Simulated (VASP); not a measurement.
# YbB2 under changes of volume

One of the cells (11.608 Å³/atom); the others are scaled copies at fixed shape and fractional positions:

```
CELL_PARAMETERS angstrom
3.27183 0.00000 0.00000
-1.63591 2.83348 0.00000
0.00000 0.00000 3.75621
ATOMIC_POSITIONS crystal
Yb 0.00000 0.00000 0.00000
B 0.66667 0.33333 0.50000
B 0.33333 0.66667 0.50000
```

* Program: VASP 6.6.1
* Functional: PBE
* Potentials or basis: VASP PAW PBE potentials, release 64 (Yb, B)
* Cutoff: 520 eV
* k mesh: 9 × 9 × 7
* Occupations: fermi-dirac, width 0.05 eV
* Spin: collinear spin, ferromagnetic start
* Starting moments: [1.0, 0.0, 0.0] μB

```tsv
volume (Å³/atom)	energy over the lowest point (meV/atom)	pressure (GPa)
10.697	35.42	13.5
10.925	?	?
11.152	7.92	6.0
11.608	0.00	-0.4
11.835	2.40	-3.0
12.063	8.56	-5.6
```

**Question.** What does the run at 10.925 Å³/atom give?

**Answer.** Energy over the lowest point 19.02 meV/atom; pressure 9.5 GPa.

Worked out: A Birch-Murnaghan fit of order 3 (a polynomial in V^(-2/3)) to the other rows has its minimum at 11.59 Å³/atom with B0 = V·E''(V) = 148 GPa and B' = 3.4 at fixed shape and positions, which overstates the stiffness. It gives 18.97 meV/atom at 10.925 Å³/atom, against the run's 19.02, and -dE/dV = 9.6 GPa, against 9.5.

Energies are extrapolated to zero smearing.

Caveats: without U or exact exchange the f levels are misplaced, which can close gaps and shift moments and volumes.

Timing: 6 timed runs behind this (PBE equation of state; inputs of 3 atoms) took 5.3 to 11 min of wall time each (median 6.5 min), on one MPI rank of Intel Xeon Platinum 8375C (Ice Lake). Launch command: `mpirun -np 1 vasp_std > vasp.out`. The hosts were shared with other jobs, which can slow a run.
